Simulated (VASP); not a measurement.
**EuMnSbF: interstitial N from one void to a neighbouring one**

Wanted: the minimum-energy path in EuMnSbF for this move: interstitial N from one void to a neighbouring one. The start is a cell from a database of measured crystal structures.

Main program and level: VASP 6.6.1; PBE, spin-polarised from a ferromagnetic start, 4f electrons in the core; plane waves and PAW (Eu_2, Sb, Mn, F), in the first sound run; inputs show where later runs differ.

### Step 1. The host crystal

Symmetry: P4/nmm, No. 129, tetragonal system. The conventional cell has a = 4.312 Å, b = 4.312 Å, c = 9.436 Å, α = 90.00°, β = 90.00°, γ = 90.00°. Eu has 4 F at 2.53 Å nearest. Sb has 4 Mn at 2.75 Å nearest. Mn has 4 Sb at 2.75 Å and 4 Mn at 3.05 Å nearest. F has 4 Eu at 2.53 Å nearest. Farther neighbours and most contacts between anions are not listed.

### Step 2. Relax the host

First cell and atoms are relaxed at a raised cutoff, so that later runs start from this functional's own cell.

INCAR

```
SYSTEM = EuMnSbF
PREC = Accurate
ENCUT = 520
EDIFF = 1E-06
NELM = 120
ISMEAR = 0
SIGMA = 0.1
LREAL = .FALSE.
ALGO = Normal
GGA = PE
NBANDS = 44
ISPIN = 2
MAGMOM = 0 0 0 0 4 4 0 0
LASPH = .TRUE.
LMAXMIX = 6
LORBIT = 11
LWAVE = .FALSE.
LCHARG = .FALSE.
KPAR = 3
IBRION = 2
NSW = 40
ISIF = 3
EDIFFG = -0.02
POTIM = 0.4
```

POSCAR

```
EuMnSbF
1.0
    4.3120300000      0.0000000000      0.0000000000
    0.0000000000      4.3120300000      0.0000000000
    0.0000000000      0.0000000000      9.4355700000
Eu Sb Mn F
2 2 2 2
Direct
    0.0000000000      0.5000000000      0.8604600000
    0.5000000000      0.0000000000      0.1395400000
    0.5000000000      0.0000000000      0.6809700000
    0.0000000000      0.5000000000      0.3190300000
    0.5000000000      0.5000000000      0.5000000000
    0.0000000000      0.0000000000      0.5000000000
    0.0000000000      0.0000000000      0.0000000000
    0.5000000000      0.5000000000      0.0000000000
```

KPOINTS

```
Automatic mesh
0
Gamma
5 5 2
0 0 0
```

Potentials, in the order of the species: Eu_2, Sb, Mn and F (PBE family, release 64).

Command:

```console
> mpirun -np 3 vasp_std
```

The program printed:

```text
[banner, memory and clock lines left out]
running    3 mpi-ranks, on    1 nodes
 distrk:  each k-point on    1 cores,    3 groups
 distr:  one band on    1 cores,    1 groups

 POSCAR found type information on POSCAR EuSbMnF
 POSCAR found :  4 types and       8 ions
 LDA part: xc-table for (Slater+PW92), standard interpolation
 POSCAR, INCAR and KPOINTS ok, starting setup
 FFT: planning ... GRIDC
 FFT: planning ... GRID_SOFT
 FFT: planning ... GRID
 WAVECAR not read
 entering main loop
       N       E                     dE             d eps       ncg     rms          rms(c)
DAV:   1     0.540072943155E+03    0.54007E+03   -0.18854E+04  2112   0.114E+03
DAV:   2     0.519266963380E+02   -0.48815E+03   -0.45571E+03  2880   0.396E+02
DAV:   3    -0.440820029872E+02   -0.96009E+02   -0.91462E+02  3624   0.152E+02
DAV:   4    -0.516638024315E+02   -0.75818E+01   -0.74390E+01  3584   0.443E+01
DAV:   5    -0.519242141203E+02   -0.26041E+00   -0.25907E+00  3480   0.943E+00    0.228E+01
DAV:   6    -0.577127515625E+02   -0.57885E+01   -0.54949E+01  3328   0.636E+01    0.440E+01
DAV:   7    -0.469764025981E+02    0.10736E+02   -0.50261E+01  3344   0.651E+01    0.136E+01
DAV:   8    -0.478664000348E+02   -0.89000E+00   -0.40081E+00  3456   0.930E+00    0.793E+00
DAV:   9    -0.477607288207E+02    0.10567E+00   -0.78789E-01  3384   0.725E+00    0.372E+00
DAV:  10    -0.477494416542E+02    0.11287E-01   -0.17141E-01  3544   0.258E+00    0.144E+00
DAV:  11    -0.477784402644E+02   -0.28999E-01   -0.25533E-02  3092   0.788E-01    0.636E-01
DAV:  12    -0.477921494971E+02   -0.13709E-01   -0.15602E-02  3016   0.688E-01    0.237E-01
DAV:  13    -0.477938134333E+02   -0.16639E-02   -0.26475E-03  3392   0.247E-01    0.169E-01
DAV:  14    -0.477942261686E+02   -0.41274E-03   -0.34958E-04  3536   0.122E-01    0.108E-01
DAV:  15    -0.477942531995E+02   -0.27031E-04   -0.22548E-04  3576   0.113E-01    0.348E-02
DAV:  16    -0.477942609331E+02   -0.77336E-05   -0.43411E-05  2632   0.332E-02    0.234E-02
DAV:  17    -0.477942622737E+02   -0.13406E-05   -0.31273E-06  2520   0.143E-02    0.160E-02
DAV:  18    -0.477942622143E+02    0.59387E-07   -0.18512E-06  1804   0.180E-02
   1 F= -.47794262E+02 E0= -.47782800E+02  d E =-.477943E+02  mag=     8.3657
 curvature:   0.00 expect dE= 0.000E+00 dE for cont linesearch  0.000E+00
 trial: gam= 0.00000 g(F)=  0.464E-01 g(S)=  0.222E+00 ort = 0.000E+00 (trialstep = 0.100E+01)
 search vector abs. value=  0.268E+00
 bond charge predicted
       N       E                     dE             d eps       ncg     rms          rms(c)
DAV:   1    -0.489989826178E+02   -0.12047E+01   -0.24131E+01  2672   0.408E+01    0.100E+01
DAV:   2    -0.482502856257E+02    0.74870E+00   -0.46781E+00  2800   0.222E+01    0.758E+00
DAV:   3    -0.480555839254E+02    0.19470E+00   -0.98121E-01  3168   0.126E+01    0.341E+00
DAV:   4    -0.479976381599E+02    0.57946E-01   -0.18986E-01  3264   0.462E+00    0.107E+00
DAV:   5    -0.479864524115E+02    0.11186E-01   -0.63803E-02  3576   0.158E+00    0.611E-01
DAV:   6    -0.479851175492E+02    0.13349E-02   -0.60510E-03  3024   0.855E-01    0.402E-01
DAV:   7    -0.479842954288E+02    0.82212E-03   -0.19359E-03  3648   0.342E-01    0.133E-01
DAV:   8    -0.479843458616E+02   -0.50433E-04   -0.46813E-04  3960   0.176E-01    0.864E-02
DAV:   9    -0.479842897668E+02    0.56095E-04   -0.13643E-04  3168   0.101E-01    0.333E-02
DAV:  10    -0.479842897340E+02    0.32770E-07   -0.20755E-05  3408   0.254E-02    0.139E-02
DAV:  11    -0.479842901539E+02   -0.41986E-06   -0.40247E-06  2536   0.127E-02
   2 F= -.47984290E+02 E0= -.47969395E+02  d E =-.190028E+00  mag=     7.6557
[... from here on, the cycles between the ionic steps are left out ...]
   3 F= -.48017655E+02 E0= -.47999549E+02  d E =-.223393E+00  mag=     6.6517
   4 F= -.47975701E+02 E0= -.47959954E+02  d E =-.181439E+00  mag=     5.8262
   5 F= -.48031254E+02 E0= -.48019903E+02  d E =-.236992E+00  mag=     6.2926
   6 F= -.48031879E+02 E0= -.48021037E+02  d E =-.237617E+00  mag=     6.2593
   7 F= -.48031873E+02 E0= -.48021285E+02  d E =-.237611E+00  mag=     6.2382
   8 F= -.48034678E+02 E0= -.48024370E+02  d E =-.280469E-02  mag=     6.2134
   9 F= -.48038255E+02 E0= -.48028178E+02  d E =-.638134E-02  mag=     6.1462
  10 F= -.48039844E+02 E0= -.48029621E+02  d E =-.158924E-02  mag=     6.1933
  11 F= -.48039846E+02 E0= -.48029624E+02  d E =-.159077E-02  mag=     6.1927
  12 F= -.48039842E+02 E0= -.48029640E+02  d E =-.158734E-02  mag=     6.1899
  13 F= -.48039846E+02 E0= -.48029638E+02  d E =-.159089E-02  mag=     6.1910
  14 F= -.48040218E+02 E0= -.48029861E+02  d E =-.372311E-03  mag=     6.1949
 trial-energy change:   -0.000372  1 .order   -0.000363   -0.000445   -0.000281
 step:   2.5816(harm=  3.4652)  dis= 0.00413  next Energy=   -48.040371 (dE=-0.525E-03)
 bond charge predicted
       N       E                     dE             d eps       ncg     rms          rms(c)
DAV:   1    -0.480406342227E+02   -0.41557E-03   -0.21115E-02  2884   0.869E-01    0.153E-01
DAV:   2    -0.480406148143E+02    0.19408E-04   -0.20625E-03  2980   0.475E-01    0.164E-01
DAV:   3    -0.480404730080E+02    0.14181E-03   -0.44793E-04  3136   0.256E-01    0.581E-02
DAV:   4    -0.480404443560E+02    0.28652E-04   -0.75998E-05  3348   0.522E-02    0.272E-02
DAV:   5    -0.480404360405E+02    0.83155E-05   -0.22127E-05  3528   0.511E-02    0.101E-02
DAV:   6    -0.480404353921E+02    0.64846E-06   -0.41872E-06  2184   0.212E-02
  15 F= -.48040435E+02 E0= -.48029912E+02  d E =-.589722E-03  mag=     6.1988
 curvature:  -1.50 expect dE=-0.134E-03 dE for cont linesearch -0.719E-04
 trial: gam=-0.12555 g(F)=  0.233E-05 g(S)=  0.870E-04 ort = 0.131E-03 (trialstep = 0.154E+01)
 search vector abs. value=  0.620E-04
 reached required accuracy - stopping structural energy minimisation
```

Elapsed: 11 min, on 3 MPI ranks of Intel Xeon Platinum 8259CL at 2.50GHz (Skylake/Cascade Lake), shared host; peak memory 1.3 GiB; 33 min of CPU time.

Lines that name or quote the potential files are left out of all logs, and their timing lines are given in words.

Parts of OUTCAR (step 2):

```text
ion  position               nearest neighbor table
   1  0.000  0.500  0.860-   7 2.53   8 2.53   7 2.53   8 2.53   3 3.49   3 3.49   3 3.49   3 3.49
                             2 4.03   2 4.03   2 4.03   2 4.03
   2  0.500  0.000  0.140-   7 2.53   8 2.53   8 2.53   7 2.53   4 3.49   4 3.49   4 3.49   4 3.49
                             1 4.03   1 4.03   1 4.03   1 4.03
   3  0.500  0.000  0.681-   5 2.75   6 2.75   5 2.75   6 2.75   1 3.49   1 3.49   1 3.49   1 3.49

  LATTYP: Found a simple tetragonal cell.
 ALAT       =     4.3120300000
 C/A-ratio  =     2.1881967426

 Subroutine GETGRP returns: Found 16 space group operations
 (whereof  8 operations were pure point group operations)

The static configuration has the point symmetry D_2d.
 The point group associated with its full space group is D_4h.

 Found     12 irreducible k-points:

   k-points           NKPTS =     12   k-points in BZ     NKDIM =     12   number of bands    NBANDS=     44

   dimension x,y,z NGX =    32 NGY =   32 NGZ =   70
   dimension x,y,z NGXF=    64 NGYF=   64 NGZF=  140

   ENCUT  =  520.0 eV  38.22 Ry    6.18 a.u.   8.02  8.02 17.54*2*pi/ulx,y,z

   NELECT =      54.0000    total number of electrons

 k-points in reciprocal lattice and weights: Automatic mesh
   0.00000000  0.00000000  0.00000000       0.020
   0.20000000  0.00000000  0.00000000       0.080
   0.40000000  0.00000000  0.00000000       0.080
   0.20000000  0.20000000  0.00000000       0.080
   0.40000000  0.20000000  0.00000000       0.160
   0.40000000  0.40000000  0.00000000       0.080
   0.00000000  0.00000000  0.50000000       0.020
   0.20000000  0.00000000  0.50000000       0.080
   0.40000000  0.00000000  0.50000000       0.080
   0.20000000  0.20000000  0.50000000       0.080
   0.40000000  0.20000000  0.50000000       0.160
   0.40000000  0.40000000  0.50000000       0.080

 average (electrostatic) potential at core
       1 -28.9489       2 -28.9489       3 -86.9015       4 -86.9015       5 -44.3407
       6 -44.3407       7 -76.2210       8 -76.2210

 E-fermi :   5.2894

 spin component 1
 k-point     1 :       0.0000    0.0000    0.0000
  band No.  band energies     occupation
    ...
     26       4.0490      1.00000
     27       4.6240      1.00000
     28       4.6240      1.00000
     29       4.9015      1.00000
     30       4.9718      1.00000
     31       6.9163      0.00000
     32       6.9163      0.00000
     33       7.5938      0.00000
     34       8.0253      0.00000
     35       8.2043      0.00000
    ...

 k-point     2 :       0.2000    0.0000    0.0000
  band No.  band energies     occupation
    ...
     25       3.3768      1.00000
     26       3.7560      1.00000
     27       3.8968      1.00000
     28       4.1746      1.00000
     29       5.2189      0.84057
     30       5.4523      0.01062
     31       5.4561      0.00922
     32       6.7391      0.00000
     33       7.9531      0.00000
     34       8.5594      0.00000
    ...

 k-point     3 :       0.4000    0.0000    0.0000
  band No.  band energies     occupation
    ...
     26       3.3535      1.00000
     27       3.5084      1.00000
     28       3.6199      1.00000
     29       4.9012      1.00000
     30       5.2238      0.82311
     31       6.0023      0.00000
     32       6.4067      0.00000
     33       7.8458      0.00000
     34       8.5969      0.00000
     35       8.9093      0.00000
    ...

 k-point     4 :       0.2000    0.2000    0.0000
  band No.  band energies     occupation
    ...
     26       3.4947      1.00000
     27       3.7730      1.00000
     28       3.7971      1.00000
     29       5.1438      0.98025
     30       5.2148      0.85423
     31       5.3190      0.33787
     32       5.8155      0.00000
     33       8.3493      0.00000
     34       8.3901      0.00000
     35       8.6937      0.00000
    ...

 k-point     5 :       0.4000    0.2000    0.0000
  band No.  band energies     occupation
    ...
     26       3.1909      1.00000
     27       3.5845      1.00000
     28       3.7347      1.00000
     29       4.6102      1.00000
     30       4.8014      1.00000
     31       5.4583      0.00847
     32       5.6759      0.00000
     33       7.9811      0.00000
     34       8.1597      0.00000
     35       8.8174      0.00000
    ...

 k-point     6 :       0.4000    0.4000    0.0000
  band No.  band energies     occupation
    ...
     28       3.7508      1.00000
     29       3.9976      1.00000
     30       4.2377      1.00000
     31       5.0381      0.99981
     32       5.2117      0.86413
     33       7.8642      0.00000
     34       7.9186      0.00000
     35       8.6758      0.00000
     36       8.7225      0.00000
     37       9.9424      0.00000
    ...

  Total       -0.0926666     -0.0926666      0.0291882      0.0000000      0.0000000      0.0000000
  in kB       -0.9368849     -0.9368849      0.2951008      0.0000000      0.0000000      0.0000000
  external PRESSURE =      -0.5262230 kB  Pullay stress =       0.0000000 kB

  energy-cutoff  :      520.00
  volume of cell :      158.47
      direct lattice vectors                 reciprocal lattice vectors
     4.119578173  0.000000000  0.000000000     0.242743300  0.000000000 -0.000000000
     0.000000000  4.119578173  0.000000000     0.000000000  0.242743300 -0.000000000
     0.000000000  0.000000000  9.337743845    -0.000000000 -0.000000000  0.107092250

 POSITION                                       TOTAL-FORCE (eV/Angst)
 -----------------------------------------------------------------------------------
      0.00000      2.05979      8.08160         0.000000      0.000000      0.001045
      2.05979      0.00000      1.25614        -0.000000     -0.000000     -0.001045
      2.05979      0.00000      6.32782         0.000000      0.000000      0.005393
      0.00000      2.05979      3.00993        -0.000000     -0.000000     -0.005393
      2.05979      2.05979      4.66887        -0.000000     -0.000000      0.000000
      0.00000      0.00000      4.66887        -0.000000      0.000000      0.000000
      0.00000      0.00000      0.00000        -0.000000     -0.000000      0.000000
      2.05979      2.05979      0.00000        -0.000000      0.000000      0.000000
 -----------------------------------------------------------------------------------
    total drift:                                0.000000     -0.000000     -0.000000

  FREE ENERGIE OF THE ION-ELECTRON SYSTEM (eV)
  ---------------------------------------------------
  free  energy   TOTEN  =       -48.0404353921 eV

  energy  without entropy=      -48.0193888410  energy(sigma->0) =      -48.02991212

 reached required accuracy - stopping structural energy minimisation

 total charge
# of ion       s       p       d       tot
------------------------------------------
    1        0.246   6.614   0.718   7.578
    2        0.246   6.614   0.718   7.578
    3        1.112   1.408   0.038   2.559
    4        1.112   1.408   0.038   2.559
    5        0.286   0.289   5.050   5.624
    6        0.286   0.289   5.050   5.624
    7        1.734   4.381   0.000   6.116
    8        1.734   4.381   0.000   6.116
--------------------------------------------------
tot          6.756  25.386  11.610  43.753

 magnetization (x)
# of ion       s       p       d       tot
------------------------------------------
    1       -0.001  -0.009   0.003  -0.008
    2       -0.001  -0.009   0.003  -0.008
    3       -0.006  -0.093   0.008  -0.090
    4       -0.006  -0.093   0.008  -0.090
    5        0.026   0.026   2.975   3.028
    6        0.026   0.026   2.975   3.028
    7        0.001   0.004   0.000   0.005
    8        0.001   0.004   0.000   0.005
--------------------------------------------------
tot          0.041  -0.143   5.973   5.870

[... 6 further parts left out ...]
```

The data set Eu_2 holds the 4f electrons frozen in the core, so no f bands or f moments appear. The magnetic state follows from one typed start and may not be the lowest. The k-mesh is coarse for a metal. After so large a change of volume the plane waves of the start cell no longer fit, so the final stress carries a basis-set error. The data set Mn keeps the semicore shell frozen, which is cheaper and a little less accurate. The run keeps the 16 symmetry operations of its start, so it cannot find a distortion of lower symmetry.

Relaxation path:

```csv
step,energy less that of the first step (eV),largest force (eV/Å),pressure (GPa),volume (Å³)
1,0.0000,0.7687,-3.52,175.44
2,-0.1900,0.4290,-1.28,165.84
3,-0.2234,0.1625,-0.94,161.12
4,-0.1814,0.3936,2.69,151.94
5,-0.2370,0.1574,-0.10,158.45
6,-0.2376,0.1460,-0.02,157.94
7,-0.2376,0.1375,0.11,157.60
8,-0.2404,0.0894,0.17,157.62
9,-0.2440,0.0750,0.35,157.67
10,-0.2456,0.0420,-0.09,158.71
11,-0.2456,0.0432,-0.11,158.69
12,-0.2456,0.0434,-0.05,158.63
13,-0.2456,0.0428,-0.04,158.66
14,-0.2460,0.0248,-0.07,158.57
15,-0.2462,0.0054,-0.05,158.47
```

```csv
"conventional cell, symmetrised",before,after,change
a (Å),4.312,4.120,-4.5 %
b (Å),4.312,4.120,-4.5 %
c (Å),9.436,9.338,-1.0 %
volume (Å³/atom),21.93,19.81,-9.7 %
```

The atoms that moved most (Å, as changes of fractional coordinates times the final cell):

```csv
atom,dx,dy,dz,length
Eu2,0.000,0.000,-0.047,0.047
Eu1,0.000,0.000,0.047,0.047
Sb4,0.000,0.000,0.031,0.031
Sb3,0.000,0.000,-0.031,0.031
```

The relaxed structure:

```xyz
8
Lattice="4.1196 0.0000 0.0000 0.0000 4.1196 0.0000 0.0000 0.0000 9.3377" Properties=species:S:1:pos:R:3 pbc="T T T"
Eu    0.0000    2.0598    8.0816
Eu    2.0598    0.0000    1.2561
Sb    2.0598    0.0000    6.3278
Sb    0.0000    2.0598    3.0099
Mn    2.0598    2.0598    4.6689
Mn    0.0000    0.0000    4.6689
F     0.0000    0.0000    0.0000
F     2.0598    2.0598    0.0000
```

This step gave:

* electronic cycles: 134
* electrons: 54
* free energy (TOTEN): -48.04 eV
* energy at zero smearing: -48.03 eV
* Fermi energy: 5.289 eV
* moment of the cell, from the last line of the log: 6.199 μB
* labelled metallic, from the levels on this mesh: yes

Spin moment in the PAW sphere by atom:

```csv
atom,spin moment in the PAW sphere (μB)
Eu1,-0.01
Eu2,-0.01
Sb3,-0.09
Sb4,-0.09
Mn5,3.03
Mn6,3.03
F7,0.01
F8,0.01
```

The run ended after 15 ionic steps, 0.246 eV below its first step, once forces and stress met EDIFFG = -0.02.

An edge changed by 4 % against the database cell. In a metal the coarse mesh may share the blame.

[end of part 1 of 5]

[Lines on the potential files, build, host, timing and source positions are cut from VASP's logs without a mark.]

[Logs are printed without paths, hosts, clocks, repeated set-up lines and the standing remarks that a program may print on its own settings, such as how far it seeks lower states.]

[Hosts, paths, dates, database ids (printed as entryN), source tags and the programs' standing remarks are cut or masked in the printed files.]

[Runs that stopped without an error message from VASP are left out.]
